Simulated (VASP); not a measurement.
# In2Au (Immm) in VASP: notebook

In2Au is run at these levels: r2SCAN; tasks: single point.

All numbers are computed with VASP 6.6.1; they aren't measurements. Logs are shortened: lines on timing, memory, paths and dates and some standing lists are left out, and cuts for length are marked.

### Step 1. The cell of the first run

It takes space group Immm (No. 71, orthorhombic). The conventional cell has a = 4.460 Å, b = 4.709 Å, c = 6.669 Å, α = 90.00°, β = 90.00°, γ = 90.00°. In (site symmetry mm2) has 4 Au at 2.81 to 2.86 Å and 6 In at 3.24 to 3.43 Å within 3.7 Å. Within 3.7 Å of Au (site symmetry mmm) lie 8 In at 2.81 to 2.86 Å.

### Step 2. Single point, r2SCAN (uniaxial strain along a: -4.0 %, then relaxed in part)

Input file POSCAR:

```
In2Au
1.0
    3.1533697549      3.1533697549      0.0000000000
   -3.3294850012      3.3294850012      0.0000000000
    0.0000000000      0.0000000000      6.6687837333
In Au
4 2
Direct
    0.0000000000      0.5000000000      0.7570712179
    0.5000000000      0.0000000000      0.7429287821
    0.5000000000      0.0000000000      0.2570712179
    0.0000000000      0.5000000000      0.2429287821
    0.0000000000      0.0000000000      0.0000000000
    0.5000000000      0.5000000000      0.5000000000
```

Input file INCAR.step1:

```
PREC = Accurate ; ENCUT = 520
ISMEAR = 0 ; SIGMA = 0.1
LREAL = False ; LASPH = True
NELM = 100 ; NBANDS = 46
GGA = PE ; ALGO = Normal
EDIFF = 1E-4 ; LWAVE = True
LCHARG = False
```

Input file INCAR.step2:

```
PREC = Accurate ; ENCUT = 520
EDIFF = 1E-6 ; ISMEAR = 0
SIGMA = 0.1 ; LREAL = False
LASPH = True ; NELM = 100
ALGO = Normal ; ISIF = 2
LWAVE = False ; LCHARG = False
METAGGA = R2SCAN ; LMIXTAU = True
NBANDS = 46 ; ISTART = 1
```

Input file KPOINTS:

```
regular mesh
0
Gamma
  8 8 6
```

Potentials or basis: VASP PAW PBE potentials, release 64 (In_d, Au).

On the command line:

```bash
cat potpaw_PBE.64/In_d/POTCAR potpaw_PBE.64/Au/POTCAR > POTCAR
cp INCAR.step1 INCAR
mpirun -np 1 vasp_std > vasp.out
cp INCAR.step2 INCAR
mpirun -np 1 vasp_std > vasp.out
```

OUTCAR:

```text
PREC = Accurate
   ENCUT = 520
   EDIFF = 1E-6
   ISMEAR = 0
   LREAL = False
   LASPH = True
   NELM = 100
   ISIF = 2
   METAGGA = R2SCAN
   ISTART = 1

 ion  position               nearest neighbor table
   1  0.000  0.500  0.757-   6 2.81   6 2.81   5 2.86   5 2.86   4 3.24   2 3.24   2 3.24   2 3.24
                             2 3.24   4 3.43
   2  0.500  0.000  0.743-   5 2.81   5 2.81   6 2.86   6 2.86   3 3.24   1 3.24   1 3.24   1 3.24
                             1 3.24   3 3.43
   3  0.500  0.000  0.257-   5 2.81   5 2.81   6 2.86   6 2.86   2 3.24   4 3.24   4 3.24   4 3.24
                             4 3.24   2 3.43
   4  0.000  0.500  0.243-   6 2.81   6 2.81   5 2.86   5 2.86   1 3.24   3 3.24   3 3.24   3 3.24
                             3 3.24   1 3.43
   5  0.000  0.000  0.000-   2 2.81   3 2.81   2 2.81   3 2.81   1 2.86   4 2.86   1 2.86   4 2.86

   6  0.500  0.500  0.500-   1 2.81   4 2.81   1 2.81   4 2.81   2 2.86   3 2.86   3 2.86   2 2.86

  LATTYP: Found a simple orthorhombic cell.
 ALAT       =     4.4595382746
 B/A-ratio  =     1.0558498559
 C/A-ratio  =     1.4953978019

  Lattice vectors:

 A1 = (   3.1533697549,   3.1533697549,   0.0000000000)
 A2 = (  -3.3294850012,   3.3294850012,   0.0000000000)
 A3 = (   0.0000000000,   0.0000000000,   6.6687837333)

Analysis of symmetry for initial positions (statically):
=====================================================================
 Subroutine PRICEL returns following result:

  LATTYP: Found a body centered orthorhombic cell.
 ALAT       =     4.4595382746
 B/A-ratio  =     1.0558498559
 C/A-ratio  =     1.4953978019

  Lattice vectors:

 A1 = (   0.0880576232,  -3.2414273781,  -3.3343918666)
 A2 = (  -0.0880576232,   3.2414273781,  -3.3343918667)
 A3 = (   3.2414273780,  -0.0880576231,   3.3343918666)

   2 primitive cells build up your supercell.

 Routine SETGRP: Setting up the symmetry group for a
 simple orthorhombic supercell.

 Subroutine GETGRP returns: Found  8 space group operations
 (whereof  8 operations were pure point group operations)
 out of a pool of  8 trial point group operations.

The static configuration has the point symmetry D_2h.

Analysis of symmetry for dynamics (positions and initial velocities):
=====================================================================
 Subroutine PRICEL returns following result:

  LATTYP: Found a body centered orthorhombic cell.
 ALAT       =     4.4595382746
 B/A-ratio  =     1.0558498559
 C/A-ratio  =     1.4953978019

  Lattice vectors:

 A1 = (   0.0880576232,  -3.2414273781,  -3.3343918666)
 A2 = (  -0.0880576232,   3.2414273781,  -3.3343918667)
 A3 = (   3.2414273780,  -0.0880576231,   3.3343918666)

   2 primitive cells build up your supercell.

 Routine SETGRP: Setting up the symmetry group for a
 simple orthorhombic supercell.

 Subroutine GETGRP returns: Found  8 space group operations
 (whereof  8 operations were pure point group operations)
 out of a pool of  8 trial point group operations.

The dynamic configuration has the point symmetry D_2h.

 Subroutine INISYM returns: Found  8 space group operations
 (whereof  8 operations are pure point group operations),
 and found     2 'primitive' translations

----------------------------------------------------------------------------------------

                                     Primitive cell

  volume of cell :      70.0162

  direct lattice vectors                    reciprocal lattice vectors
     0.088057623 -3.241427378 -3.334391867     0.150173375 -0.150173375 -0.149952381
    -0.088057623  3.241427378 -3.334391867     0.158560536  0.158560536 -0.149952381
     3.241427378 -0.088057623  3.334391867     0.308733912  0.008387161  0.000000000

  length of vectors
     4.651104677  4.651104677  4.651104677     0.259980387  0.269756564  0.308847815

  position of ions in fractional coordinates (direct lattice)
     0.742928782  0.242928782  0.500000000
     0.257071218  0.757071218  0.500000000
     0.000000000  0.000000000  0.000000000

  ion indices of the primitive-cell ions
   primitive index   ion index
                 1           1
                 2           4
                 3           5

----------------------------------------------------------------------------------------

 KPOINTS: regular mesh

Automatic generation of k-mesh.
 Grid dimensions read from file:
 generate k-points for:    8    8    6

 Generating k-lattice:

  Cartesian coordinates                     Fractional coordinates (reciprocal lattice)
     0.019820067  0.019820067  0.000000000     0.125000000  0.000000000  0.000000000
    -0.018771672  0.018771672  0.000000000     0.000000000  0.125000000  0.000000000
     0.000000000  0.000000000  0.024992064     0.000000000  0.000000000  0.166666667

  Length of vectors
     0.028029808  0.026547153  0.024992064

  Shift w.r.t. Gamma in fractional coordinates (k-lattice)
     0.000000000  0.000000000  0.000000000

 Subroutine IBZKPT returns following result:
 ===========================================

 Found    100 irreducible k-points:

 Following reciprocal coordinates:
            Coordinates               Weight
  0.000000  0.000000  0.000000      1.000000
  0.125000  0.000000  0.000000      2.000000
  0.250000  0.000000  0.000000      2.000000
  0.375000  0.000000  0.000000      2.000000
  0.500000  0.000000  0.000000      1.000000
  0.000000  0.125000  0.000000      2.000000
[... 16 lines left out ...]
  0.250000  0.500000  0.000000      2.000000
  0.375000  0.500000  0.000000      2.000000
 [... further k-points ...]
   k-points           NKPTS =    100   k-points in BZ     NKDIM =    100   number of bands    NBANDS=     46
   number of dos      NEDOS =    301   number of ions     NIONS =      6
   total plane-waves  NPLWV =  64800
   dimension x,y,z NGX =    36 NGY =   36 NGZ =   50
   dimension x,y,z NGXF=    72 NGYF=   72 NGZF=  100
   ions per type =               4   2
   NGX,Y,Z   is equivalent  to a cutoff of  13.42, 12.71, 12.46 a.u.
   NGXF,Y,Z  is equivalent  to a cutoff of  26.84, 25.42, 24.93 a.u.
 SYSTEM =  unknown system
   PREC   = accura    normal or accurate (medium, high low for compatibility)
   ISTART =      1    job   : 0-new  1-cont  2-samecut
   ICHARG =      0    charge: 1-file 2-atom 10-const
   ISPIN  =      1    spin polarized calculation?
   LNONCOLLINEAR =      F non collinear calculations
   LSORBIT =      F    spin-orbit coupling
   LASPH  =      T    aspherical Exc in radial PAW
   ENCUT  =  520.0 eV  38.22 Ry    6.18 a.u.   8.29  8.75 12.40*2*pi/ulx,y,z
   NELM   =    100;   NELMIN=  2; NELMDL=  0     # of ELM steps
   EDIFF  = 0.1E-05   stopping-criterion for ELM
   LREAL  =      F    real-space projection
   EDIFFG = 0.1E-04   stopping-criterion for IOM
   NSW    =      0    number of steps for IOM
   IBRION =     -1    ionic relax: 0-MD 1-quasi-New 2-CG
   NFREE  =      0    steps in history (QN), initial steepest desc. (CG)
   ISIF   =      2    stress and relaxation
   ISYM   =      2    0-nonsym 1-usesym 2-fastsym
   POTIM  = 0.5000    time-step for ionic-motion
   TEBEG  =    0.0;   TEEND  =   0.0 temperature during run
   PSTRESS=    0.0 pullay stress
   NELECT =      74.0000    total number of electrons
   NUPDOWN=      -1.0000    fix difference up-down
   EMIN   =  10.00;   EMAX   =-10.00  energy-range for DOS
   EFERMI =   0.00;   METHOD = LEGACY
   ISMEAR =     0;   SIGMA  =   0.10  broadening in eV -4-tet -1-fermi 0-gaus
   EFERMI_NEDOS =   21; number of points for ismear=-14 and -15
   IALGO  =     38    algorithm
   IMIX   =      4    mixing-type and parameters
     AMIX     =   0.40;   BMIX     =  1.00
     AMIX_MAG =   1.60;   BMIX_MAG =  1.00
  volume/ion in A,a.u.               =      23.34       157.50
  Fermi-wavevector in a.u.,A,eV,Ry     =   1.323557  2.501159 23.834717  1.751802
  Thomas-Fermi vector in A             =   2.453156
   LORBIT       =      0    0 simple, 1 ext, 2 COOP (PROOUT), +10 PAW based schemes
   METAGGA = R2SCAN    functional components
   LHFCALC =     F    Hartree Fock is set to
   AEXX    =    0.0000 exact exchange contribution
   IVDW    =     0    specifies the selected vdW correction
   LEPSILON=     F    determine dielectric tensor
   LRPA    =     F    only Hartree local field effects (RPA)
 non-spin polarized calculation
 Gauss-broadening in eV      SIGMA  =   0.10
  energy-cutoff  :      520.00
  volume of cell :      140.03
 maximum number of plane-waves:      3820
 NGX is ok and might be reduce to    36
   NGX = 17   NGY = 17   NGZ = 25

 number of electron      74.0000009 magnetization

 Free energy of the ion-electron system (eV)
  ---------------------------------------------------
  ext. energy  EPLUGINS =         0.00000000
  ---------------------------------------------------
  free energy    TOTEN  =      -193.32593674 eV

  energy without entropy =     -193.31589206  energy(sigma->0) =     -193.32091440

 E-fermi :   7.9144     XC(G=0): -11.5090

 val. band max:        7.9122614070   @ k =   0.0000   0.0000   0.5000
 cond. band min:       7.9409707745   @ k =   0.2500   0.1250   0.0000
 fundamental gap:      0.0287093675
 Fermi energy:         7.9144114195

 k-point     1 :       0.0000    0.0000    0.0000
  band No.  band energies     occupation
      1      -7.6734      2.00000
      2      -7.6397      2.00000
      3      -7.6267      2.00000
      4      -7.6015      2.00000
      5      -7.5172      2.00000
      6      -7.4975      2.00000
[... 38 lines left out ...]
     45      12.4922      0.00000
     46      13.5014      0.00000

 k-point     2 :       0.1250    0.0000    0.0000
  band No.  band energies     occupation
      1      -7.6518      2.00000
      2      -7.6288      2.00000
      3      -7.6072      2.00000
      4      -7.5832      2.00000
      5      -7.5048      2.00000
      6      -7.4952      2.00000
[... 38 lines left out ...]
     45      13.0778      0.00000
     46      13.8397      0.00000

 k-point     3 :       0.2500    0.0000    0.0000
  band No.  band energies     occupation
      1      -7.5995      2.00000
      2      -7.5891      2.00000
      3      -7.5501      2.00000
      4      -7.5343      2.00000
      5      -7.4984      2.00000
      6      -7.4710      2.00000
[... 1018 lines left out ...]
     45      15.7795      0.00000
     46      15.7795      0.00000

 k-point    24 :       0.3750    0.5000    0.0000
  band No.  band energies     occupation
      1      -7.5888      2.00000
      2      -7.5888      2.00000
      3      -7.5700      2.00000
      4      -7.5700      2.00000
      5      -7.4727      2.00000
      6      -7.4727      2.00000
[... 38 lines left out ...]
     45      16.4731      0.00000
     46      16.4731      0.00000

 [... further k-points ...]
[... 5 lines left out ...]
  --------------------------------------------------------------------------------------
  -------------------------------------------------------------------------------------
  Total        1.4162535      1.4162535      0.1284556      1.2886671      0.0000000      0.0000000
  in kB       16.2040276     16.2040276      1.4697210     14.7442519      0.0000000      0.0000000
  external PRESSURE =      11.2925921 kB  Pullay stress =       0.0000000 kB

 VOLUME and BASIS-vectors are now :
 -----------------------------------------------------------------------------
  energy-cutoff  :      520.00
  volume of cell :      140.03
      direct lattice vectors                 reciprocal lattice vectors
     3.153369755  3.153369755  0.000000000     0.158560536  0.158560536  0.000000000
    -3.329485001  3.329485001  0.000000000    -0.150173375  0.150173375  0.000000000
     0.000000000  0.000000000  6.668783733     0.000000000  0.000000000  0.149952381

 POSITION                                       TOTAL-FORCE (eV/Angst)
 -----------------------------------------------------------------------------------
     -1.66474      1.66474      5.04874         0.000000     -0.000000      0.002766
      1.57668      1.57668      4.95443        -0.000000      0.000000     -0.002766
      1.57668      1.57668      1.71435        -0.000000      0.000000      0.002766
     -1.66474      1.66474      1.62004         0.000000     -0.000000     -0.002766
      0.00000      0.00000      0.00000        -0.000000      0.000000      0.000000
     -0.08806      3.24143      3.33439        -0.000000     -0.000000      0.000000
 -----------------------------------------------------------------------------------
    total drift:                                0.000000      0.000000     -0.000000

  FREE ENERGIE OF THE ION-ELECTRON SYSTEM (eV)
  ---------------------------------------------------
  free  energy   TOTEN  =      -193.3259367399 eV

  energy  without entropy=     -193.3158920600  energy(sigma->0) =     -193.32091440
```

Run time: 42 min. Hardware: 1 thread of Oxide Virtual Turin-like, shared host; peak memory 0.58 GiB.

Results:

```yaml
Free_energy: -193.3259 eV
Pressure: 1.1 GPa
Band_gap_on_the_k_mesh: zero (bands 37 and 38 overlap by 3.56 eV)
```

Forces on the atoms (eV/Å):
```
In   0.000  0.000  0.003
In   0.000  0.000 -0.003
In   0.000  0.000  0.003
In   0.000  0.000 -0.003
Au   0.000  0.000  0.000
Au   0.000  0.000  0.000
```

Levels at points of the mesh, in eV from the Fermi level:
| k point | band 33 | band 34 | band 35 | band 36 | band 37 | band 38 | band 39 | band 40 | band 41 | band 42 |
| --- | --- | --- | --- | --- | --- | --- | --- | --- | --- | --- |
| (0.00, 0.00, 0.00) | -4.64 | -2.26 | -1.59 | -0.22 | 0.39 | 2.73 | 2.77 | 3.08 | 3.30 | 3.50 |
| (0.50, 0.00, 0.00) | -2.99 | -2.99 | -2.95 | -2.95 | 0.49 | 0.49 | 1.85 | 1.85 | 3.93 | 3.93 |
| (0.00, 0.50, 0.00) | -3.25 | -3.25 | -3.21 | -3.21 | 0.96 | 0.96 | 2.87 | 2.87 | 4.60 | 4.60 |
| (0.50, 0.50, 0.00) | -4.51 | -4.51 | -2.16 | -2.16 | -1.97 | -1.97 | -0.37 | -0.37 | 2.40 | 2.40 |
| (0.00, 0.00, 0.50) | -1.27 | -1.27 | -0.56 | -0.56 | 0.00 | 0.00 | 0.08 | 0.08 | 3.39 | 3.39 |
| (0.50, 0.00, 0.50) | -4.91 | -4.91 | 0.60 | 0.60 | 0.78 | 0.78 | 1.60 | 1.60 | 2.74 | 2.74 |
| (0.00, 0.50, 0.50) | -4.99 | -4.99 | 0.49 | 0.49 | 1.21 | 1.21 | 1.88 | 1.88 | 3.34 | 3.34 |
| (0.50, 0.50, 0.50) | -4.17 | -4.17 | -4.05 | -4.05 | -2.33 | -2.33 | 3.52 | 3.52 | 3.61 | 3.61 |

Caveat: the cell differs from its parent crystal (uniaxial strain along a: -4.0 %, then relaxed in part); the PAW data sets were made with another functional, which shifts forces and pressure a little; spin-orbit coupling is left out, which moves the levels of the heavy elements.

(Continued in part 2 of 2.)
